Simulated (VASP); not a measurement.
# MnCl2 (R-3m) in VASP: a series of runs

The runs below take MnCl2 through single point, with PBEsol+U.

All numbers are computed with VASP 6.6.1; they aren't measurements. Logs are shortened: lines on timing, memory, paths and dates and some standing lists are left out, and cuts for length are marked.

## (1) The cell of the first run

It takes space group R-3m (No. 166, trigonal). Conventional cell: a = 3.686 Å, b = 3.686 Å, c = 17.470 Å, α = 90.00°, β = 90.00°, γ = 120.00°. Within 3.4 Å of Mn (site symmetry -3m) lie 6 Cl at 2.58 Å. Cl (site symmetry 3m) has 3 Mn at 2.58 Å within 3.4 Å.

## (2) Single point, PBEsol+U, collinear spin, ferromagnetic start

Input file INCAR:

```
PREC = Accurate
ENCUT = 520
EDIFF = 1E-7
ISMEAR = 0
SIGMA = 0.05
LREAL = F
LASPH = T
NELM = 150
ALGO = Normal
ISIF = 2
LWAVE = F
LCHARG = F
ISPIN = 2
MAGMOM = 5 0 0
LORBIT = 11
LMAXMIX = 4
LDAU = T
LDAUTYPE = 2
LDAUL = 2 -1
LDAUU = 3 0
LDAUJ = 0 0
LDAUPRINT = 1
GGA = PS
NBANDS = 24
```

Input file KPOINTS:

```
regular mesh
0
Gamma
  6 6 6
```

Input file POSCAR:

```
MnCl2
1.0
    1.8430003400      1.0640567400      5.8233308300
   -1.8430003400      1.0640567400      5.8233308300
    0.0000000000     -2.1281134900      5.8233308300
Mn Cl
1 2
Direct
    0.0000000000      0.0000000000      0.0000000000
    0.2500000000      0.2500000000      0.2500000000
    0.7500000000      0.7500000000      0.7500000000
```

Potentials or basis: VASP PAW PBE potentials, release 64 (Mn_pv, Cl).

Launch:

```
$ cat potpaw_PBE.64/Mn_pv/POTCAR potpaw_PBE.64/Cl/POTCAR > POTCAR
$ mpirun -np 1 vasp_std > vasp.out
```

OUTCAR:

```text
PREC = Accurate
   ENCUT = 520
   EDIFF = 1E-7
   ISMEAR = 0
   LREAL = F
   LASPH = T
   NELM = 150
   ISIF = 2
   ISPIN = 2
   LORBIT = 11
   GGA = PS

 ion  position               nearest neighbor table
   1  0.000  0.000  0.000-   3 2.58   3 2.58   2 2.58   2 2.58   3 2.58   2 2.58
   2  0.250  0.250  0.250-   1 2.58   1 2.58   1 2.58
   3  0.750  0.750  0.750-   1 2.58   1 2.58   1 2.58

  LATTYP: Found a trigonal (rhomboedric) cell.
 ALAT       =     6.2000039480
 COS(alpha) =     0.8232754459

  Lattice vectors:

 A1 = (   1.8430003400,   1.0640567400,   5.8233308300)
 A2 = (  -1.8430003400,   1.0640567400,   5.8233308300)
 A3 = (   0.0000000000,  -2.1281134900,   5.8233308300)

Analysis of symmetry for initial positions (statically):
=====================================================================
 Subroutine PRICEL returns:
 Original cell was already a primitive cell.

 Routine SETGRP: Setting up the symmetry group for a
 trigonal (rhombohedral) supercell.

 Subroutine GETGRP returns: Found 12 space group operations
 (whereof 12 operations were pure point group operations)
 out of a pool of 12 trial point group operations.

The static configuration has the point symmetry D_3d.

Analysis of symmetry for dynamics (positions and initial velocities):
=====================================================================
 Subroutine PRICEL returns:
 Original cell was already a primitive cell.

 Routine SETGRP: Setting up the symmetry group for a
 trigonal (rhombohedral) supercell.

 Subroutine GETGRP returns: Found 12 space group operations
 (whereof 12 operations were pure point group operations)
 out of a pool of 12 trial point group operations.

The dynamic configuration has the point symmetry D_3d.

Analysis of structural, dynamic, and magnetic symmetry:
=====================================================================
 Subroutine PRICEL returns:
 Original cell was already a primitive cell.

 Routine SETGRP: Setting up the symmetry group for a
 trigonal (rhombohedral) supercell.

 Subroutine GETGRP returns: Found 12 space group operations
 (whereof 12 operations were pure point group operations)
 out of a pool of 12 trial point group operations.

The overall configuration has the point symmetry D_3d.

 Subroutine INISYM returns: Found 12 space group operations
 (whereof 12 operations are pure point group operations),
 and found     1 'primitive' translations

----------------------------------------------------------------------------------------

                                     Primitive cell

  volume of cell :      68.5193

  direct lattice vectors                    reciprocal lattice vectors
     1.843000340  1.064056740  5.823330830     0.271296749  0.156633251  0.057241009
    -1.843000340  1.064056740  5.823330830    -0.271296749  0.156633251  0.057241009
     0.000000000 -2.128113490  5.823330830     0.000000000 -0.313266501  0.057241009

  length of vectors
     6.200003948  6.200003948  6.200003950     0.318453190  0.318453190  0.318453190

  position of ions in fractional coordinates (direct lattice)
     0.000000000  0.000000000  0.000000000
     0.250000000  0.250000000  0.250000000
     0.750000000  0.750000000  0.750000000

  ion indices of the primitive-cell ions
   primitive index   ion index
                 1           1
                 2           2
                 3           3

----------------------------------------------------------------------------------------

 KPOINTS: regular mesh

Automatic generation of k-mesh.
 Grid dimensions read from file:
 generate k-points for:    6    6    6

 Generating k-lattice:

  Cartesian coordinates                     Fractional coordinates (reciprocal lattice)
     0.045216125  0.026105542  0.009540168     0.166666667 -0.000000000 -0.000000000
    -0.045216125  0.026105542  0.009540168    -0.000000000  0.166666667 -0.000000000
     0.000000000 -0.052211084  0.009540168    -0.000000000 -0.000000000  0.166666667

  Length of vectors
     0.053075532  0.053075532  0.053075532

  Shift w.r.t. Gamma in fractional coordinates (k-lattice)
     0.000000000  0.000000000  0.000000000

 Subroutine IBZKPT returns following result:
 ===========================================

 Found     32 irreducible k-points:

 Following reciprocal coordinates:
            Coordinates               Weight
  0.000000  0.000000  0.000000      1.000000
  0.166667  0.000000  0.000000      6.000000
  0.333333  0.000000  0.000000      6.000000
  0.500000  0.000000  0.000000      3.000000
  0.166667  0.166667  0.000000      6.000000
  0.333333  0.166667  0.000000     12.000000
[... 16 lines left out ...]
  0.500000  0.500000  0.166667      6.000000
 -0.333333  0.500000  0.166667     12.000000
 [... further k-points ...]
   k-points           NKPTS =     32   k-points in BZ     NKDIM =     32   number of bands    NBANDS=     24
   number of dos      NEDOS =    301   number of ions     NIONS =      3
   total plane-waves  NPLWV = 110592
   dimension x,y,z NGX =    48 NGY =   48 NGZ =   48
   dimension x,y,z NGXF=    96 NGYF=   96 NGZF=   96
   ions per type =               1   2
   NGX,Y,Z   is equivalent  to a cutoff of  12.87, 12.87, 12.87 a.u.
   NGXF,Y,Z  is equivalent  to a cutoff of  25.74, 25.74, 25.74 a.u.
 SYSTEM =  unknown system
   PREC   = accura    normal or accurate (medium, high low for compatibility)
   ISTART =      0    job   : 0-new  1-cont  2-samecut
   ICHARG =      2    charge: 1-file 2-atom 10-const
   ISPIN  =      2    spin polarized calculation?
   LNONCOLLINEAR =      F non collinear calculations
   LSORBIT =      F    spin-orbit coupling
   LASPH  =      T    aspherical Exc in radial PAW
   ENCUT  =  520.0 eV  38.22 Ry    6.18 a.u.  11.53 11.53 11.53*2*pi/ulx,y,z
   NELM   =    150;   NELMIN=  2; NELMDL= -5     # of ELM steps
   EDIFF  = 0.1E-06   stopping-criterion for ELM
   LREAL  =      F    real-space projection
   EDIFFG = 0.1E-05   stopping-criterion for IOM
   NSW    =      0    number of steps for IOM
   IBRION =     -1    ionic relax: 0-MD 1-quasi-New 2-CG
   NFREE  =      0    steps in history (QN), initial steepest desc. (CG)
   ISIF   =      2    stress and relaxation
   ISYM   =      2    0-nonsym 1-usesym 2-fastsym
   POTIM  = 0.5000    time-step for ionic-motion
   TEBEG  =    0.0;   TEEND  =   0.0 temperature during run
   PSTRESS=    0.0 pullay stress
   NELECT =      27.0000    total number of electrons
   NUPDOWN=      -1.0000    fix difference up-down
   EMIN   =  10.00;   EMAX   =-10.00  energy-range for DOS
   EFERMI =   0.00;   METHOD = LEGACY
   ISMEAR =     0;   SIGMA  =   0.05  broadening in eV -4-tet -1-fermi 0-gaus
   EFERMI_NEDOS =   21; number of points for ismear=-14 and -15
   IALGO  =     38    algorithm
   IMIX   =      4    mixing-type and parameters
     AMIX     =   0.40;   BMIX     =  1.00
     AMIX_MAG =   1.60;   BMIX_MAG =  1.00
  volume/ion in A,a.u.               =      22.84       154.13
  Fermi-wavevector in a.u.,A,eV,Ry     =   1.200213  2.268074 19.599356  1.440512
  Thomas-Fermi vector in A             =   2.336055
   LORBIT       =     11    0 simple, 1 ext, 2 COOP (PROOUT), +10 PAW based schemes
 LDA+U is selected, type is set to LDAUTYPE =  2
   angular momentum for each species LDAUL =     2   -1
   U (eV)           for each species LDAUU =   3.0  0.0
   J (eV)           for each species LDAUJ =   0.0  0.0
   GGA     = PS    functional components
   LHFCALC =     F    Hartree Fock is set to
   AEXX    =    0.0000 exact exchange contribution
   IVDW    =     0    specifies the selected vdW correction
   LEPSILON=     F    determine dielectric tensor
   LRPA    =     F    only Hartree local field effects (RPA)
 spin polarized calculation
 Gauss-broadening in eV      SIGMA  =   0.05
  energy-cutoff  :      520.00
  volume of cell :       68.52
 maximum number of plane-waves:      1863
 NGX is ok and might be reduce to    48
   NGX = 23   NGY = 23   NGZ = 23

atom =   1  type =  1  l = 2

 onsite density matrix

spin component  1

  0.9424 -0.0000 -0.0000  0.0134  0.0000
 -0.0000  0.9515 -0.0000  0.0000  0.0134
 -0.0000 -0.0000  0.9342 -0.0000  0.0000
  0.0134  0.0000 -0.0000  0.9515  0.0000
  0.0000  0.0134  0.0000  0.0000  0.9424

spin component  2

  0.0349 -0.0000  0.0000  0.0290 -0.0000
 -0.0000  0.0511  0.0000 -0.0000  0.0290
  0.0000  0.0000  0.0124  0.0000  0.0000
  0.0290 -0.0000  0.0000  0.0511 -0.0000
 -0.0000  0.0290  0.0000 -0.0000  0.0349

 occupancies and eigenvectors

  o =  0.0124  v =  0.0000  0.0000  0.0000  0.0000  0.0000 -0.0000 -0.0000 -1.0000  0.0000  0.0000      0.0000  0.0000  0.0000  0.0000  0.0000  0.0000  0.0000  0.0000  0.0000  0.0000
  o =  0.0129  v =  0.0000  0.0000  0.0000  0.0000  0.0000 -0.0000  0.6048 -0.0000  0.0000 -0.7964      0.0000  0.0000  0.0000  0.0000  0.0000  0.0000  0.0000  0.0000  0.0000  0.0000
  o =  0.0129  v =  0.0000  0.0000  0.0000  0.0000  0.0000  0.7964  0.0000 -0.0000 -0.6048 -0.0000      0.0000  0.0000  0.0000  0.0000  0.0000  0.0000  0.0000  0.0000  0.0000  0.0000
  o =  0.0731  v =  0.0000  0.0000  0.0000  0.0000  0.0000 -0.6048  0.0000 -0.0000 -0.7964  0.0000      0.0000  0.0000  0.0000  0.0000  0.0000  0.0000  0.0000  0.0000  0.0000  0.0000
  o =  0.0731  v =  0.0000  0.0000  0.0000  0.0000  0.0000  0.0000  0.7964  0.0000  0.0000  0.6048      0.0000  0.0000  0.0000  0.0000  0.0000  0.0000  0.0000  0.0000  0.0000  0.0000
  o =  0.9328  v =  0.0000 -0.5827 -0.0000 -0.0000  0.8127  0.0000  0.0000  0.0000  0.0000  0.0000      0.0000  0.0000  0.0000  0.0000  0.0000  0.0000  0.0000  0.0000  0.0000  0.0000
  o =  0.9328  v =  0.8127  0.0000  0.0000 -0.5827 -0.0000  0.0000  0.0000  0.0000  0.0000  0.0000      0.0000  0.0000  0.0000  0.0000  0.0000  0.0000  0.0000  0.0000  0.0000  0.0000
  o =  0.9342  v = -0.0000  0.0000 -1.0000  0.0000 -0.0000  0.0000  0.0000  0.0000  0.0000  0.0000      0.0000  0.0000  0.0000  0.0000  0.0000  0.0000  0.0000  0.0000  0.0000  0.0000
  o =  0.9612  v = -0.5827 -0.0000 -0.0000 -0.8127 -0.0000  0.0000  0.0000  0.0000  0.0000  0.0000      0.0000  0.0000  0.0000  0.0000  0.0000  0.0000  0.0000  0.0000  0.0000  0.0000
  o =  0.9612  v =  0.0000 -0.8127 -0.0000  0.0000 -0.5827  0.0000  0.0000  0.0000  0.0000  0.0000      0.0000  0.0000  0.0000  0.0000  0.0000  0.0000  0.0000  0.0000  0.0000  0.0000

 number of electron      26.9999995 magnetization       4.9999998

 Free energy of the ion-electron system (eV)
  ---------------------------------------------------
  ext. energy  EPLUGINS =         0.00000000
  ---------------------------------------------------
  free energy    TOTEN  =       -15.87841000 eV

  energy without entropy =      -15.87841000  energy(sigma->0) =      -15.87841000

 E-fermi :   2.0256     XC(G=0):  -9.1833

 val. band max:        1.7117486047   @ k =   0.5000   0.5000   0.5000
 cond. band min:       4.8891285120   @ k =   0.5000   0.5000   0.0000
 fundamental gap:      3.1773799073
 Fermi energy:         2.0256008405

 spin component 1

 k-point     1 :       0.0000    0.0000    0.0000
  band No.  band energies     occupation
      1     -47.3855      1.00000
      2     -47.3827      1.00000
      3     -47.3827      1.00000
      4     -12.9466      1.00000
      5     -12.1566      1.00000
      6      -3.0599      1.00000
[... 637 lines left out ...]
     23      13.6513      0.00000
     24      15.1046      0.00000

 [... further k-points ...]

 spin component 2

 k-point     1 :       0.0000    0.0000    0.0000
  band No.  band energies     occupation
      1     -42.5128      1.00000
      2     -42.5128      1.00000
      3     -42.5096      1.00000
      4     -12.8036      1.00000
      5     -12.0515      1.00000
      6      -2.3760      1.00000
[... 637 lines left out ...]
     23      13.9027      0.00000
     24      15.6426      0.00000

 [... further k-points ...]

------------------------ aborting loop because EDIFF is reached ----------------------------------------

  FORCE on cell =-STRESS in cart. coord.  units (eV):
  Direction    XX          YY          ZZ          XY          YZ          ZX
  --------------------------------------------------------------------------------------
  -------------------------------------------------------------------------------------
  Total       -0.8345004     -0.8345004     -1.0953176      0.0000000      0.0000000      0.0000000
  in kB      -19.5130086    -19.5130086    -25.6116609      0.0000000      0.0000000      0.0000000
  external PRESSURE =     -21.5458927 kB  Pullay stress =       0.0000000 kB

 VOLUME and BASIS-vectors are now :
 -----------------------------------------------------------------------------
  energy-cutoff  :      520.00
  volume of cell :       68.52
      direct lattice vectors                 reciprocal lattice vectors
     1.843000340  1.064056740  5.823330830     0.271296749  0.156633251  0.057241009
    -1.843000340  1.064056740  5.823330830    -0.271296749  0.156633251  0.057241009
     0.000000000 -2.128113490  5.823330830     0.000000000 -0.313266501  0.057241009

 POSITION                                       TOTAL-FORCE (eV/Angst)
 -----------------------------------------------------------------------------------
      0.00000      0.00000      0.00000         0.000000     -0.000000      0.000000
      0.00000     -0.00000      4.36750         0.000000     -0.000000      0.561407
      0.00000     -0.00000     13.10249         0.000000      0.000000     -0.561407
 -----------------------------------------------------------------------------------
    total drift:                               -0.000000      0.000000      0.000000

  FREE ENERGIE OF THE ION-ELECTRON SYSTEM (eV)
  ---------------------------------------------------
  free  energy   TOTEN  =       -15.8784100028 eV

  energy  without entropy=      -15.8784100028  energy(sigma->0) =      -15.87841000

 total charge

# of ion       s       p       d       tot
------------------------------------------
    1        0.194   6.147   4.890  11.230
    2        1.590   3.500   0.000   5.090
    3        1.590   3.500   0.000   5.090
--------------------------------------------------
tot          3.374  13.148   4.890  21.411

 magnetization (x)

# of ion       s       p       d       tot
------------------------------------------
    1        0.031   0.025   4.528   4.583
    2        0.006   0.053   0.000   0.059
    3        0.006   0.053   0.000   0.059
--------------------------------------------------
tot          0.043   0.130   4.528   4.701
```

Run time: 4.7 min. Hardware: 1 thread of Intel Xeon Platinum 8259CL at 2.50GHz (Skylake/Cascade Lake), shared host; peak memory 0.43 GiB.

Results:

```yaml
Free_energy: -15.8784 eV
Pressure: -2.2 GPa
Largest_force: 0.561 eV/Å
Band_gap_on_the_k_mesh: 3.18 eV, indirect (least direct gap 3.21 eV)
Net_moment: 5.00 μB per cell
Site_moments: Mn +4.58; Cl +0.06 μB
Valence_electrons_inside_the_program's_atomic_spheres: Mn 11.23; Cl 5.09
```

Forces in eV/Å, atoms in the order of the input:
```
Mn   0.000  0.000  0.000
Cl   0.000  0.000  0.561
Cl   0.000  0.000 -0.561
```

Eigenvalues of the final occupation matrices:
```
    site  spin  trace               eigenvalues
site 1 d     1   4.72  0.93 0.93 0.93 0.96 0.96
site 1 d     2   0.18  0.01 0.01 0.01 0.07 0.07
```

Caveat: the PAW data sets were made with another functional, which shifts forces and pressure a little; a cell with one magnetic atom can't hold antiferromagnetic order, which such compounds often take.

## (3) Single point, PBEsol+U, collinear spin, ferromagnetic start

Input file INCAR:

```
SYSTEM = MnCl2
ALGO = Normal ; EDIFF = 1E-7
ENCUT = 520 ; GGA = PS
ISIF = 2 ; ISMEAR = 0
ISPIN = 2 ; LASPH = .TRUE.
LCHARG = .FALSE. ; LDAU = .TRUE.
LDAUJ = 0 0 ; LDAUL = 2 -1
LDAUPRINT = 1 ; LDAUTYPE = 2
LDAUU = 3 0 ; LMAXMIX = 4
LORBIT = 11 ; LREAL = .FALSE.
LWAVE = .FALSE. ; MAGMOM = 4.94 0.08 0.08
NBANDS = 24 ; NELM = 150
PREC = Accurate ; SIGMA = 0.05
```

Input file KPOINTS:

```
k-points
0
G
  6 6 6
  0 0 0
```

POSCAR is that of step 2.

Potentials or basis: VASP PAW PBE potentials, release 64 (Mn_pv, Cl).

Launch:

```
$ cat potpaw_PBE.64/Mn_pv/POTCAR potpaw_PBE.64/Cl/POTCAR > POTCAR
$ mpirun -np 1 vasp_std > vasp.out
```

OUTCAR:

```text
SYSTEM = MnCl2
   EDIFF = 1E-7
   ENCUT = 520
   GGA = PS
   ISIF = 2
   ISMEAR = 0
   ISPIN = 2
   LASPH = .TRUE.
   LORBIT = 11
   LREAL = .FALSE.
   NELM = 150
   PREC = Accurate

 ion  position               nearest neighbor table
   1  0.000  0.000  0.000-   3 2.58   3 2.58   2 2.58   2 2.58   3 2.58   2 2.58
   2  0.250  0.250  0.250-   1 2.58   1 2.58   1 2.58
   3  0.750  0.750  0.750-   1 2.58   1 2.58   1 2.58

  LATTYP: Found a trigonal (rhomboedric) cell.
 ALAT       =     6.2000039480
 COS(alpha) =     0.8232754459

  Lattice vectors:

[... 1555 lines left out ...]
  energy-cutoff  :      520.00
  volume of cell :       68.52
      direct lattice vectors                 reciprocal lattice vectors
     1.843000340  1.064056740  5.823330830     0.271296749  0.156633251  0.057241009
    -1.843000340  1.064056740  5.823330830    -0.271296749  0.156633251  0.057241009
     0.000000000 -2.128113490  5.823330830     0.000000000 -0.313266501  0.057241009

 POSITION                                       TOTAL-FORCE (eV/Angst)
 -----------------------------------------------------------------------------------
      0.00000      0.00000      0.00000         0.000000      0.000000     -0.000000
      0.00000     -0.00000      4.36750         0.000000     -0.000000      0.561407
      0.00000     -0.00000     13.10249         0.000000      0.000000     -0.561407
 -----------------------------------------------------------------------------------
    total drift:                               -0.000000      0.000000      0.000000

  FREE ENERGIE OF THE ION-ELECTRON SYSTEM (eV)
  ---------------------------------------------------
  free  energy   TOTEN  =       -15.8784100021 eV

  energy  without entropy=      -15.8784100021  energy(sigma->0) =      -15.87841000

 total charge

# of ion       s       p       d       tot
------------------------------------------
    1        0.194   6.147   4.890  11.230
    2        1.590   3.500   0.000   5.090
    3        1.590   3.500   0.000   5.090
--------------------------------------------------
tot          3.374  13.148   4.890  21.411

 magnetization (x)

# of ion       s       p       d       tot
------------------------------------------
    1        0.031   0.025   4.528   4.583
    2        0.006   0.053   0.000   0.059
    3        0.006   0.053   0.000   0.059
--------------------------------------------------
tot          0.043   0.130   4.528   4.701
```

Run time: 4.8 min. Hardware: 1 thread of Intel Xeon Platinum 8259CL at 2.50GHz (Skylake/Cascade Lake), shared host; peak memory 0.44 GiB.

Results:

* Free energy: -15.8784 eV
* Pressure: -2.2 GPa
* Largest force: 0.561 eV/Å
* Band gap on the k mesh: 3.18 eV, indirect (least direct gap 3.21 eV)
* Net moment: 5.00 μB per cell
* Site moments: Mn +4.58; Cl +0.06 μB
* Valence electrons inside the program's atomic spheres: Mn 11.23; Cl 5.09

Forces in eV/Å, atoms in the order of the input:
```
Mn   0.000  0.000  0.000
Cl   0.000  0.000  0.561
Cl   0.000  0.000 -0.561
```

Levels at points of the mesh, in eV from the valence-band top:
Spin up:
```
           k point  band 13  band 14  band 15  band 16  band 17  band 18  band 19  band 20
(0.00, 0.00, 0.00)    -1.20    -0.96    -0.11    -0.11     3.73     5.72     9.02     9.02
(0.50, 0.00, 0.00)    -2.20    -2.06    -0.56    -0.29     5.62     6.85     8.55     9.00
(0.50, 0.50, 0.00)    -2.28    -2.03    -0.06    -0.03     4.82     5.96     8.04     9.20
(0.50, 0.50, 0.50)    -1.33    -1.33     0.00     0.00     5.02     5.82     9.38     9.38
```
Spin down:
```
           k point  band 8  band 9  band 10  band 11  band 12  band 13  band 14  band 15
(0.00, 0.00, 0.00)   -1.90   -1.08    -1.08    -0.85     3.84     3.84     4.02     4.56
(0.50, 0.00, 0.00)   -2.32   -2.24    -1.99    -1.89     3.40     4.45     4.50     4.79
(0.50, 0.50, 0.00)   -2.11   -1.87    -1.77    -1.57     3.18     4.47     4.51     4.88
(0.50, 0.50, 0.50)   -1.80   -1.80    -1.22    -1.22     3.85     3.85     3.86     4.64
```

Eigenvalues of the final occupation matrices:
| site | spin | trace | eigenvalues |
| --- | --- | --- | --- |
| site 1 d | 1 | 4.72 | 0.93 0.93 0.93 0.96 0.96 |
| site 1 d | 2 | 0.18 | 0.01 0.01 0.01 0.07 0.07 |

Caveat: the PAW data sets were made with another functional, which shifts forces and pressure a little; a cell with one magnetic atom can't hold antiferromagnetic order, which such compounds often take.

[end of part 1 of 2]
